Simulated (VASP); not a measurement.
# Li3Bi (Fm-3m) in VASP: single point with BLYP

Aim: the single point of Li3Bi with BLYP.

Program: VASP 6.6.1. These are calculated values, not measurements. Logs are shortened: lines on timing, memory, paths and dates and some standing lists are left out, and cuts for length are marked.

## 1. The crystal as given

The structure is cubic, space group Fm-3m (No. 225). The conventional cell has a = 6.794 Å, b = 6.794 Å, c = 6.794 Å, α = 90.00°, β = 90.00°, γ = 90.00°. Around Li (site symmetry -43m) lie 4 Bi at 2.94 Å and 4 Li at 2.94 Å. Around Li (site symmetry m-3m) lie 8 Li at 2.94 Å. Bi (site symmetry m-3m) has 8 Li at 2.94 Å as nearest neighbours.

The cell comes from a database or a generator and needn't be the stable form of this composition.

## 2. Single point, BLYP

File INCAR:

```
PREC = Accurate
ENCUT = 520
EDIFF = 1E-7
ISMEAR = 0
SIGMA = 0.02
LREAL = F
LASPH = T
NELM = 80
ALGO = Normal
ISIF = 2
LWAVE = F
LCHARG = T
GGA = B5
ALDAX = 1.0
AGGAX = 1.0
AGGAC = 1.0
ALDAC = 0.0
LELF = T
LVHAR = T
NBANDS = 20
```

File KPOINTS:

```
regular mesh
0
Gamma
  8 8 8
```

File POSCAR:

```
Li3Bi
1.0
    0.0000000000      3.3971255801      3.3971255801
    3.3971255801      0.0000000000      3.3971255801
    3.3971255801      3.3971255801      0.0000000000
Li Bi
3 1
Direct
    0.7500000000      0.7500000000      0.7500000000
    0.5000000000      0.5000000000      0.5000000000
    0.2500000000      0.2500000000      0.2500000000
    0.0000000000      0.0000000000      0.0000000000
```

Potentials or basis: VASP PAW PBE potentials, release 64 (Li_sv, Bi_d).

Started as:

```bash
$ cat potpaw_PBE.64/Li_sv/POTCAR potpaw_PBE.64/Bi_d/POTCAR > POTCAR
$ mpirun -np 1 vasp_std > vasp.out
```

OUTCAR:

```text
PREC = Accurate
   ENCUT = 520
   EDIFF = 1E-7
   ISMEAR = 0
   LREAL = F
   LASPH = T
   NELM = 80
   ISIF = 2
   GGA = B5

 ion  position               nearest neighbor table
   1  0.750  0.750  0.750-   4 2.94   4 2.94   4 2.94   4 2.94
   2  0.500  0.500  0.500-
   3  0.250  0.250  0.250-   4 2.94   4 2.94   4 2.94   4 2.94
   4  0.000  0.000  0.000-   1 2.94   3 2.94   1 2.94   1 2.94   1 2.94   3 2.94   3 2.94   3 2.94

  LATTYP: Found a face centered cubic cell.
 ALAT       =     6.7942511602

  Lattice vectors:

 A1 = (   0.0000000000,   3.3971255801,   3.3971255801)
 A2 = (   3.3971255801,   0.0000000000,   3.3971255801)
 A3 = (   3.3971255801,   3.3971255801,   0.0000000000)

Analysis of symmetry for initial positions (statically):
=====================================================================
 Subroutine PRICEL returns:
 Original cell was already a primitive cell.

 Routine SETGRP: Setting up the symmetry group for a
 face centered cubic supercell.

 Subroutine GETGRP returns: Found 48 space group operations
 (whereof 48 operations were pure point group operations)
 out of a pool of 48 trial point group operations.

The static configuration has the point symmetry O_h .

Analysis of symmetry for dynamics (positions and initial velocities):
=====================================================================
 Subroutine PRICEL returns:
 Original cell was already a primitive cell.

 Routine SETGRP: Setting up the symmetry group for a
 face centered cubic supercell.

 Subroutine GETGRP returns: Found 48 space group operations
 (whereof 48 operations were pure point group operations)
 out of a pool of 48 trial point group operations.

The dynamic configuration has the point symmetry O_h .

 Subroutine INISYM returns: Found 48 space group operations
 (whereof 48 operations are pure point group operations),
 and found     1 'primitive' translations

----------------------------------------------------------------------------------------

                                     Primitive cell

  volume of cell :      78.4088

  direct lattice vectors                    reciprocal lattice vectors
     0.000000000  3.397125580  3.397125580    -0.147183255  0.147183255  0.147183255
     3.397125580  0.000000000  3.397125580     0.147183255 -0.147183255  0.147183255
     3.397125580  3.397125580  0.000000000     0.147183255  0.147183255 -0.147183255

  length of vectors
     4.804261068  4.804261068  4.804261068     0.254928875  0.254928875  0.254928875

  position of ions in fractional coordinates (direct lattice)
     0.750000000  0.750000000  0.750000000
     0.500000000  0.500000000  0.500000000
     0.250000000  0.250000000  0.250000000
     0.000000000  0.000000000  0.000000000

  ion indices of the primitive-cell ions
   primitive index   ion index
                 1           1
                 2           2
                 3           3
                 4           4

----------------------------------------------------------------------------------------

 KPOINTS: regular mesh

Automatic generation of k-mesh.
 Grid dimensions read from file:
 generate k-points for:    8    8    8

 Generating k-lattice:

  Cartesian coordinates                     Fractional coordinates (reciprocal lattice)
    -0.018397907  0.018397907  0.018397907     0.125000000  0.000000000  0.000000000
     0.018397907 -0.018397907  0.018397907     0.000000000  0.125000000  0.000000000
     0.018397907  0.018397907 -0.018397907     0.000000000  0.000000000  0.125000000

  Length of vectors
     0.031866109  0.031866109  0.031866109

  Shift w.r.t. Gamma in fractional coordinates (k-lattice)
     0.000000000  0.000000000  0.000000000

 Subroutine IBZKPT returns following result:
 ===========================================

 Found     29 irreducible k-points:

 Following reciprocal coordinates:
            Coordinates               Weight
  0.000000  0.000000  0.000000      1.000000
  0.125000  0.000000  0.000000      8.000000
  0.250000  0.000000  0.000000      8.000000
  0.375000  0.000000  0.000000      8.000000
  0.500000  0.000000  0.000000      4.000000
  0.125000  0.125000  0.000000      6.000000
[... 16 lines left out ...]
  0.500000  0.250000  0.125000     48.000000
 -0.375000  0.250000  0.125000     24.000000
 [... further k-points ...]
   k-points           NKPTS =     29   k-points in BZ     NKDIM =     29   number of bands    NBANDS=     20
   number of dos      NEDOS =    301   number of ions     NIONS =      4
   total plane-waves  NPLWV =  46656
   dimension x,y,z NGX =    36 NGY =   36 NGZ =   36
   dimension x,y,z NGXF=    72 NGYF=   72 NGZF=   72
   ions per type =               3   1
   NGX,Y,Z   is equivalent  to a cutoff of  12.46, 12.46, 12.46 a.u.
   NGXF,Y,Z  is equivalent  to a cutoff of  24.91, 24.91, 24.91 a.u.
 SYSTEM =  unknown system
   PREC   = accura    normal or accurate (medium, high low for compatibility)
   ISTART =      0    job   : 0-new  1-cont  2-samecut
   ICHARG =      2    charge: 1-file 2-atom 10-const
   ISPIN  =      1    spin polarized calculation?
   LNONCOLLINEAR =      F non collinear calculations
   LSORBIT =      F    spin-orbit coupling
   LASPH  =      T    aspherical Exc in radial PAW
   ENCUT  =  520.0 eV  38.22 Ry    6.18 a.u.   8.93  8.93  8.93*2*pi/ulx,y,z
   NELM   =     80;   NELMIN=  2; NELMDL= -5     # of ELM steps
   EDIFF  = 0.1E-06   stopping-criterion for ELM
   LREAL  =      F    real-space projection
   EDIFFG = 0.1E-05   stopping-criterion for IOM
   NSW    =      0    number of steps for IOM
   IBRION =     -1    ionic relax: 0-MD 1-quasi-New 2-CG
   NFREE  =      0    steps in history (QN), initial steepest desc. (CG)
   ISIF   =      2    stress and relaxation
   ISYM   =      2    0-nonsym 1-usesym 2-fastsym
   POTIM  = 0.5000    time-step for ionic-motion
   TEBEG  =    0.0;   TEEND  =   0.0 temperature during run
   PSTRESS=    0.0 pullay stress
   NELECT =      24.0000    total number of electrons
   NUPDOWN=      -1.0000    fix difference up-down
   EMIN   =  10.00;   EMAX   =-10.00  energy-range for DOS
   EFERMI =   0.00;   METHOD = LEGACY
   ISMEAR =     0;   SIGMA  =   0.02  broadening in eV -4-tet -1-fermi 0-gaus
   EFERMI_NEDOS =   21; number of points for ismear=-14 and -15
   IALGO  =     38    algorithm
   IMIX   =      4    mixing-type and parameters
     AMIX     =   0.40;   BMIX     =  1.00
     AMIX_MAG =   1.60;   BMIX_MAG =  1.00
  volume/ion in A,a.u.               =      19.60       132.28
  Fermi-wavevector in a.u.,A,eV,Ry     =   1.103292  2.084919 16.561724  1.217252
  Thomas-Fermi vector in A             =   2.239747
   LORBIT       =      0    0 simple, 1 ext, 2 COOP (PROOUT), +10 PAW based schemes
   GGA     = B5    functional components
   LHFCALC =     F    Hartree Fock is set to
   AEXX    =    0.0000 exact exchange contribution
   IVDW    =     0    specifies the selected vdW correction
   LEPSILON=     F    determine dielectric tensor
   LRPA    =     F    only Hartree local field effects (RPA)
 non-spin polarized calculation
 Gauss-broadening in eV      SIGMA  =   0.02
  energy-cutoff  :      520.00
  volume of cell :       78.41
 maximum number of plane-waves:      2148
   NGX = 17   NGY = 17   NGZ = 17

 number of electron      23.9999997 magnetization

 Free energy of the ion-electron system (eV)
  ---------------------------------------------------
  ext. energy  EPLUGINS =         0.00000000
  ---------------------------------------------------
  free energy    TOTEN  =       -10.34643235 eV

  energy without entropy =      -10.34643235  energy(sigma->0) =      -10.34643235

 E-fermi :   4.4904     XC(G=0):  -8.0724

 val. band max:        4.2871679760   @ k =   0.0000   0.0000   0.0000
 cond. band min:       4.8928021225   @ k =   0.5000   0.5000   0.0000
 fundamental gap:      0.6056341465
 Fermi energy:         4.4903541083

 k-point     1 :       0.0000    0.0000    0.0000
  band No.  band energies     occupation
      1     -43.7774      2.00000
      2     -42.8947      2.00000
      3     -42.8897      2.00000
      4     -17.3217      2.00000
      5     -17.3217      2.00000
      6     -17.3217      2.00000
[... 12 lines left out ...]
     19       8.9271      0.00000
     20      11.5553      0.00000

 k-point     2 :       0.1250    0.0000    0.0000
  band No.  band energies     occupation
      1     -43.7774      2.00000
      2     -42.8945      2.00000
      3     -42.8899      2.00000
      4     -17.3212      2.00000
      5     -17.3212      2.00000
      6     -17.3212      2.00000
[... 12 lines left out ...]
     19       9.2056      0.00000
     20      12.3903      0.00000

 k-point     3 :       0.2500    0.0000    0.0000
  band No.  band energies     occupation
      1     -43.7773      2.00000
      2     -42.8940      2.00000
      3     -42.8904      2.00000
      4     -17.3199      2.00000
      5     -17.3198      2.00000
      6     -17.3198      2.00000
[... 12 lines left out ...]
     19      10.2723      0.00000
     20      13.0174      0.00000

 k-point     4 :       0.3750    0.0000    0.0000
  band No.  band energies     occupation
      1     -43.7773      2.00000
      2     -42.8932      2.00000
      3     -42.8912      2.00000
      4     -17.3187      2.00000
      5     -17.3187      2.00000
      6     -17.3187      2.00000
[... 12 lines left out ...]
     19      11.6939      0.00000
     20      14.1647      0.00000

 k-point     5 :       0.5000    0.0000    0.0000
  band No.  band energies     occupation
      1     -43.7773      2.00000
      2     -42.8923      2.00000
      3     -42.8922      2.00000
      4     -17.3183      2.00000
      5     -17.3183      2.00000
      6     -17.3182      2.00000
[... 12 lines left out ...]
     19      12.5308      0.00000
     20      12.5308      0.00000
[... 353 lines left out ...]
      6     -17.3139      2.00000
[... 12 lines left out ...]
     19      12.6435      0.00000
     20      13.4049      0.00000

 k-point    22 :       0.3750    0.2500    0.1250
  band No.  band energies     occupation
      1     -43.7773      2.00000
      2     -42.8936      2.00000
      3     -42.8908      2.00000
      4     -17.3206      2.00000
      5     -17.3180      2.00000
      6     -17.3178      2.00000
[... 12 lines left out ...]
     19      11.5906      0.00000
     20      13.3224      0.00000

 k-point    23 :       0.5000    0.2500    0.1250
  band No.  band energies     occupation
      1     -43.7772      2.00000
      2     -42.8930      2.00000
      3     -42.8914      2.00000
      4     -17.3193      2.00000
      5     -17.3175      2.00000
      6     -17.3165      2.00000
[... 12 lines left out ...]
     19      12.0352      0.00000
     20      13.3755      0.00000

 k-point    24 :      -0.3750    0.2500    0.1250
  band No.  band energies     occupation
      1     -43.7772      2.00000
      2     -42.8922      2.00000
      3     -42.8922      2.00000
      4     -17.3180      2.00000
      5     -17.3180      2.00000
      6     -17.3159      2.00000
[... 12 lines left out ...]
     19      12.6706      0.00000
     20      12.8921      0.00000

 [... further k-points ...]
[... 5 lines left out ...]
  --------------------------------------------------------------------------------------
  -------------------------------------------------------------------------------------
  Total       -0.0279862     -0.0279862     -0.0279862     -0.0000000      0.0000000     -0.0000000
  in kB       -0.5718608     -0.5718608     -0.5718608     -0.0000000      0.0000000     -0.0000000
  external PRESSURE =      -0.5718608 kB  Pullay stress =       0.0000000 kB

 VOLUME and BASIS-vectors are now :
 -----------------------------------------------------------------------------
  energy-cutoff  :      520.00
  volume of cell :       78.41
      direct lattice vectors                 reciprocal lattice vectors
     0.000000000  3.397125580  3.397125580    -0.147183255  0.147183255  0.147183255
     3.397125580  0.000000000  3.397125580     0.147183255 -0.147183255  0.147183255
     3.397125580  3.397125580  0.000000000     0.147183255  0.147183255 -0.147183255

 POSITION                                       TOTAL-FORCE (eV/Angst)
 -----------------------------------------------------------------------------------
      5.09569      5.09569      5.09569        -0.000000     -0.000000     -0.000000
      3.39713      3.39713      3.39713         0.000000     -0.000000     -0.000000
      1.69856      1.69856      1.69856         0.000000      0.000000      0.000000
      0.00000      0.00000      0.00000         0.000000     -0.000000     -0.000000
 -----------------------------------------------------------------------------------
    total drift:                               -0.000000      0.000000      0.000000

  FREE ENERGIE OF THE ION-ELECTRON SYSTEM (eV)
  ---------------------------------------------------
  free  energy   TOTEN  =       -10.3464323480 eV

  energy  without entropy=      -10.3464323480  energy(sigma->0) =      -10.34643235
```

Wall time 38 s (1 thread of Intel Xeon 6975P-C (Granite Rapids), shared host); peak memory 0.21 GiB.

What came out:

| Item | Value |
| --- | --- |
| Free energy | -10.3464 eV |
| Band gap on the k mesh | 0.61 eV, indirect (least direct gap 1.06 eV) |

Caveat: the cutoff is under 1.25 times the usual one of these potentials, so pressure, stress and relaxed cells hold a basis-set (Pulay) error; the PAW data sets were made with another functional, which shifts forces and pressure a little; spin-orbit coupling is left out, which as a rule narrows the gap of such compounds by several tenths of an eV. A k mesh can miss the band edges.
